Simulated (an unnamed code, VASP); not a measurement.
# ZrN in two plane-wave programs

Aim: how closely do two programs agree when they are given the same cell, functional and k mesh? The cell is taken from a series of runs on this material, whose earlier steps may have relaxed, scaled, displaced or heated it; both programs get it as it stands.

Program: the unnamed code. Level of theory: plane waves, with VASP 6.6.1 beside it; PBE. Results are calculated unless marked as measured.

## Step 1: The starting structure

It takes space group Fm-3m (No. 225, cubic). The conventional cell has a = 4.595 Å, b = 4.595 Å, c = 4.595 Å, α = 90.00°, β = 90.00°, γ = 90.00°. Nearest to Zr lie 6 N at 2.30 Å. Nearest to N lie 6 Zr at 2.30 Å. Farther neighbours and most contacts between anions are not listed.

As a file:

```
Zr N
1.0
     0.00000    2.29727    2.29727
     2.29727    0.00000    2.29727
     2.29727    2.29727    0.00000
Zr N
1 1
Direct
  0.50000 0.50000 0.50000
  0.00000 0.00000 0.00000
```

## Step 2: VASP: elastic constants, PBE

Elastic constants are differences of stresses under small strains, so they test the stress and the mesh.

Lines of VASP's logs that name or quote its potential files are left out.

INCAR

```
SYSTEM = ZrN
PREC = Accurate
ENCUT = 600
EDIFF = 1E-08
NELM = 120
ISMEAR = 1
SIGMA = 0.25
LREAL = .FALSE.
ALGO = Normal
GGA = PE
NBANDS = 14
LASPH = .TRUE.
LORBIT = 11
LWAVE = .FALSE.
LCHARG = .FALSE.
ISIF = 3
IBRION = 6
NFREE = 2
POTIM = 0.015
NSW = 1
GGA_COMPAT = .FALSE.
KPAR = 2
```

POSCAR

```
ZrN
1.0
    0.0000000000      2.2972655784      2.2972655784
    2.2972655784      0.0000000000      2.2972655784
    2.2972655784      2.2972655784      0.0000000000
Zr N
1 1
Direct
    0.5000000000      0.5000000000      0.5000000000
    0.0000000000      0.0000000000      0.0000000000
```

KPOINTS

```
Automatic mesh
0
Gamma
28 28 28
0 0 0
```

The projector-augmented-wave data sets are Zr_sv and N (PBE family, release 64).

Command:

```bash
> mpirun -np 2 vasp_std
```

Numbers of over 12 decimals in the logs are rounded to 6 here.

Log:

```text
[banner, memory and clock lines left out]
running    2 mpi-ranks, on    1 nodes
 distrk:  each k-point on    1 cores,    2 groups
 distr:  one band on    1 cores,    1 groups

 POSCAR found type information on POSCAR ZrN
 POSCAR found :  2 types and       2 ions
 LDA part: xc-table for (Slater+PW92), standard interpolation
 POSCAR, INCAR and KPOINTS ok, starting setup
 FFT: planning ... GRIDC
 FFT: planning ... GRID_SOFT
 FFT: planning ... GRID
 WAVECAR not read
 entering main loop
       N       E                     dE             d eps       ncg     rms          rms(c)
DAV:   1     0.124448075205E+03    0.12445E+03   -0.97684E+03 17472   0.134E+03
DAV:   2    -0.163637763771E+02   -0.14081E+03   -0.13261E+03 22326   0.351E+02
DAV:   3    -0.237484344557E+02   -0.73847E+01   -0.73334E+01 28790   0.744E+01
DAV:   4    -0.238407713085E+02   -0.92337E-01   -0.92264E-01 21044   0.616E+00
DAV:   5    -0.238421664369E+02   -0.13951E-02   -0.13951E-02 23298   0.566E-01    0.215E+01
DAV:   6    -0.205009852046E+02    0.33412E+01   -0.91996E+00 20340   0.297E+01    0.793E+00
DAV:   7    -0.203998805418E+02    0.10110E+00   -0.78426E-01 20664   0.784E+00    0.668E+00
DAV:   8    -0.203903429217E+02    0.95376E-02   -0.30071E-01 20534   0.516E+00    0.380E+00
DAV:   9    -0.203722677045E+02    0.18075E-01   -0.75934E-02 19848   0.253E+00    0.992E-01
DAV:  10    -0.203721392195E+02    0.12848E-03   -0.16924E-03 23086   0.484E-01    0.374E-01
DAV:  11    -0.203720324822E+02    0.10674E-03   -0.62736E-04 19950   0.240E-01    0.748E-02
DAV:  12    -0.203720255460E+02    0.69362E-05   -0.15966E-05 21476   0.341E-02    0.377E-03
DAV:  13    -0.203720252765E+02    0.26955E-06   -0.29047E-07 23730   0.536E-03    0.981E-04
DAV:  14    -0.203720252590E+02    0.17436E-07   -0.10092E-08 14646   0.112E-03    0.704E-04
DAV:  15    -0.203720252631E+02   -0.40491E-08   -0.38923E-09 10752   0.760E-04
   1 F= -.20372025E+02 E0= -.20371897E+02  d E =-.384155E-03
[... from here on, the cycles between the ionic steps are left out ...]
   2 F= -.20363874E+02 E0= -.20363773E+02  d E =-.302255E-03
   3 F= -.20362114E+02 E0= -.20362011E+02  d E =-.310339E-03
   9 F= -.20370011E+02 E0= -.20369890E+02  d E =-.361333E-03
  10 F= -.20370011E+02 E0= -.20369890E+02  d E =-.361337E-03
  11 F= -.20370011E+02 E0= -.20369890E+02  d E =-.361336E-03
  12 F= -.20370011E+02 E0= -.20369890E+02  d E =-.361337E-03
  13 F= -.20370011E+02 E0= -.20369890E+02  d E =-.361334E-03
  14 F= -.20370876E+02 E0= -.20370748E+02  d E =-.384088E-03
  15 F= -.20370876E+02 E0= -.20370748E+02  d E =-.384088E-03
  16 F= -.20370876E+02 E0= -.20370748E+02  d E =-.384088E-03
 Finite differences progress:
  Degree of freedom:   8/  8
  Displacement:        1/  2
  Total:              15/ 16
 bond charge predicted
       N       E                     dE             d eps       ncg     rms          rms(c)
DAV:   1    -0.203708760447E+02    0.39766E-07   -0.25427E+00 45892   0.101E+01    0.192E-01
DAV:   2    -0.203712866135E+02   -0.41057E-03   -0.16327E-02 56962   0.908E-01    0.103E-01
DAV:   3    -0.203708647219E+02    0.42189E-03   -0.13370E-03 48610   0.316E-01    0.297E-02
DAV:   4    -0.203708775566E+02   -0.12835E-04   -0.16102E-04 56038   0.937E-02    0.232E-02
DAV:   5    -0.203708768224E+02    0.73422E-06   -0.20877E-06 53530   0.149E-02    0.148E-02
DAV:   6    -0.203708760228E+02    0.79959E-06   -0.26898E-06 51630   0.186E-02    0.194E-03
DAV:   7    -0.203708760964E+02   -0.73559E-07   -0.51896E-07 55366   0.581E-03    0.182E-03
DAV:   8    -0.203708760953E+02    0.11291E-08   -0.14420E-08 39222   0.125E-03
  17 F= -.20370876E+02 E0= -.20370748E+02  d E =-.384087E-03
 Finite differences progress:
  Degree of freedom:   8/  8
  Displacement:        2/  2
  Total:              16/ 16
```

Parts of OUTCAR (step 2):

```text
ion  position               nearest neighbor table
   1  0.500  0.500  0.500-   2 2.30   2 2.30   2 2.30   2 2.30   2 2.30   2 2.30
   2  0.000  0.000  0.000-   1 2.30   1 2.30   1 2.30   1 2.30   1 2.30   1 2.30

  LATTYP: Found a face centered cubic cell.
 ALAT       =     4.5945311568

 Subroutine GETGRP returns: Found 48 space group operations
 (whereof 48 operations were pure point group operations)

The static configuration has the point symmetry O_h .

 Found    624 irreducible k-points:

   k-points           NKPTS =    624   k-points in BZ     NKDIM =    624   number of bands    NBANDS=     14

   dimension x,y,z NGX =    28 NGY =   28 NGZ =   28
   dimension x,y,z NGXF=    56 NGYF=   56 NGZF=   56

   ENCUT  =  600.0 eV  44.10 Ry    6.64 a.u.   6.49  6.49  6.49*2*pi/ulx,y,z

   NELECT =      17.0000    total number of electrons

 k-points in reciprocal lattice and weights: Automatic mesh
   0.00000000  0.00000000  0.00000000       0.000
   0.03571429  0.00000000  0.00000000       0.000
   0.07142857  0.00000000  0.00000000       0.000
   0.10714286  0.00000000  0.00000000       0.000
   0.14285714  0.00000000  0.00000000       0.000
   0.17857143  0.00000000  0.00000000       0.000
   0.21428571  0.00000000  0.00000000       0.000
   0.25000000  0.00000000  0.00000000       0.000
   0.28571429  0.00000000  0.00000000       0.000
[...]
-0.28571429  0.50000000  0.21428571       0.001
  -0.25000000  0.50000000  0.25000000       0.000

 average (electrostatic) potential at core
       1 -72.4496       2 -57.6506

 E-fermi :  11.8976

 k-point     1 :       0.0000    0.0000    0.0000
  band No.  band energies     occupation
    ...
      7       9.2350      2.00000
      8       9.2353      2.00000
      9      11.4913      2.04382
     10      11.4954      2.04531
     11      11.4954      2.04531
     12      13.4572     -0.00000
     13      13.4620     -0.00000
     14      14.7059     -0.00000

 k-point     2 :       0.0357    0.0000    0.0000
  band No.  band energies     occupation
    ...
      7       9.1546      2.00000
      8       9.1626      2.00000
      9      11.5238      2.05573
     10      11.5361      2.05995
     11      11.5481      2.06368
     12      13.5560     -0.00000
     13      13.5606     -0.00000
     14      14.7856     -0.00000

 k-point     3 :       0.0714    0.0000    0.0000
  band No.  band energies     occupation
    ...
      7       8.9388      2.00000
      8       8.9461      2.00000
      9      11.6275      2.06317
     10      11.6492      2.04890
     11      11.6648      2.03293
     12      13.8344     -0.00000
     13      13.8386     -0.00000
     14      15.0128     -0.00000

  Total        0.0334657      0.0237123      0.0237123      0.0000000      0.0000000      0.0000000
  in kB        2.2112992      1.5668243      1.5668243      0.0000000      0.0000000      0.0000000
  external PRESSURE =       1.7816493 kB  Pullay stress =       0.0000000 kB

  energy-cutoff  :      600.00
  volume of cell :       24.25
      direct lattice vectors                 reciprocal lattice vectors
     0.000000000  2.297265578  2.297265578    -0.217650064  0.217650064  0.217650064
     2.297265578  0.000000000  2.297265578     0.217650064 -0.217650064  0.217650064
     2.297265578  2.297265578  0.000000000     0.217650064  0.217650064 -0.217650064

 POSITION                                       TOTAL-FORCE (eV/Angst)
 -----------------------------------------------------------------------------------
      2.29727      2.29727      2.29727        -0.153211      0.000000      0.000000
     -0.01500      0.00000      0.00000         0.153211      0.000000      0.000000
 -----------------------------------------------------------------------------------
    total drift:                               -0.000077     -0.000000     -0.000000

  FREE ENERGIE OF THE ION-ELECTRON SYSTEM (eV)
  ---------------------------------------------------
  free  energy   TOTEN  =       -20.3708760953 eV

  energy  without entropy=      -20.3704920081  energy(sigma->0) =      -20.37074807

  SYMMETRIZED ELASTIC MODULI (kBar)
 Direction    XX          YY          ZZ          XY          YZ          ZX
 --------------------------------------------------------------------------------
 XX        5308.7660   1101.2301   1101.2301      0.0000      0.0000      0.0000
 YY        1101.2301   5308.7660   1101.2301      0.0000     -0.0000     -0.0000
 ZZ        1101.2301   1101.2301   5308.7660     -0.0000      0.0000      0.0000
 XY           0.0000      0.0000     -0.0000   1186.9399      0.0000      0.0000
 YZ           0.0000     -0.0000      0.0000      0.0000   1186.9399      0.0000
 ZX           0.0000     -0.0000      0.0000      0.0000      0.0000   1186.9399
 --------------------------------------------------------------------------------

 Eigenvectors and eigenvalues of the dynamical matrix
 ----------------------------------------------------

   1 f  =   14.340783 THz    90.105795 2PiTHz  478.357021 cm-1    59.308685 meV
             X         Y         Z           dx          dy          dz
      2.297266  2.297266  2.297266     0.000000    0.364802    0.000000
      0.000000  0.000000  0.000000     0.000000   -0.931085    0.000000

   2 f  =   14.340783 THz    90.105795 2PiTHz  478.357021 cm-1    59.308685 meV
             X         Y         Z           dx          dy          dz
      2.297266  2.297266  2.297266    -0.364802    0.000000    0.000000
      0.000000  0.000000  0.000000     0.931085    0.000000    0.000000

   3 f  =   14.340783 THz    90.105795 2PiTHz  478.357021 cm-1    59.308685 meV
             X         Y         Z           dx          dy          dz
      2.297266  2.297266  2.297266     0.000000    0.000000   -0.364802
      0.000000  0.000000  0.000000     0.000000    0.000000    0.931085

   4 f/i=    0.000480 THz     0.003013 2PiTHz    0.015995 cm-1     0.001983 meV
             X         Y         Z           dx          dy          dz
      2.297266  2.297266  2.297266     0.000000   -0.931085    0.000000
      0.000000  0.000000  0.000000     0.000000   -0.364802    0.000000

   5 f/i=    0.000480 THz     0.003013 2PiTHz    0.015995 cm-1     0.001983 meV
             X         Y         Z           dx          dy          dz
      2.297266  2.297266  2.297266     0.931085    0.000000    0.000000
      0.000000  0.000000  0.000000     0.364802    0.000000    0.000000

   6 f/i=    0.000480 THz     0.003013 2PiTHz    0.015995 cm-1     0.001983 meV
             X         Y         Z           dx          dy          dz
      2.297266  2.297266  2.297266     0.000000    0.000000    0.931085
      0.000000  0.000000  0.000000     0.000000    0.000000    0.364802

 ELASTIC MODULI CONTR FROM IONIC RELAXATION (kBar)
 Direction    XX          YY          ZZ          XY          YZ          ZX
 --------------------------------------------------------------------------------
 XX           0.0000      0.0000      0.0000      0.0000      0.0000      0.0000
 YY           0.0000      0.0000      0.0000      0.0000      0.0000      0.0000
 ZZ           0.0000      0.0000      0.0000      0.0000      0.0000      0.0000
 XY           0.0000      0.0000      0.0000      0.0000      0.0000      0.0000
 YZ           0.0000      0.0000      0.0000      0.0000      0.0000      0.0000
 ZX           0.0000      0.0000      0.0000      0.0000      0.0000      0.0000
 --------------------------------------------------------------------------------

 TOTAL ELASTIC MODULI (kBar)
 Direction    XX          YY          ZZ          XY          YZ          ZX
 --------------------------------------------------------------------------------
 XX        5308.7660   1101.2301   1101.2301      0.0000      0.0000      0.0000
 YY        1101.2301   5308.7660   1101.2301      0.0000     -0.0000     -0.0000
 ZZ        1101.2301   1101.2301   5308.7660     -0.0000      0.0000      0.0000
 XY           0.0000      0.0000     -0.0000   1186.9399      0.0000      0.0000
 YZ           0.0000     -0.0000      0.0000      0.0000   1186.9399      0.0000
 ZX           0.0000     -0.0000      0.0000      0.0000      0.0000   1186.9399
 --------------------------------------------------------------------------------

 total charge
# of ion       s       p       d       tot
------------------------------------------
    1        2.159   6.029   1.664   9.853
    2        1.239   2.463   0.000   3.702
--------------------------------------------------
tot          3.398   8.492   1.664  13.554

[... 3 further parts left out ...]
```

CONTCAR:

```
ZrN
   1.00000000000000
     0.0000000000000000    2.2972655783999998    2.2972655783999998
     2.2972655783999998    0.0000000000000000    2.2972655783999998
     2.2972655783999998    2.2972655783999998    0.0000000000000000
  Zr              N
     1     1
Direct
     0.5000000000000000    0.5000000000000000    0.5000000000000000
     0.0032647509589307   -0.0032647509589307   -0.0032647509589307
```

The last energy, forces, stress and levels in OUTCAR belong to the last displaced cell, not to the cell of POSCAR.

Levels, forces or a CONTCAR printed for this step are those of its last displaced cell, not of the structure at rest.

[end of part 1 of 2]

[Lines on the potential files, build, host, timing and source positions are cut from VASP's logs without a mark.]

[Logs are printed without paths, hosts, clocks, repeated set-up lines and the standing remarks that a program may print on its own settings, such as how far it seeks lower states.]

[Hosts, paths, dates, database ids (printed as entryN), source tags and the programs' standing remarks are cut or masked in the printed files.]

[VASP runs that did not converge can be left out without a line of their own.]
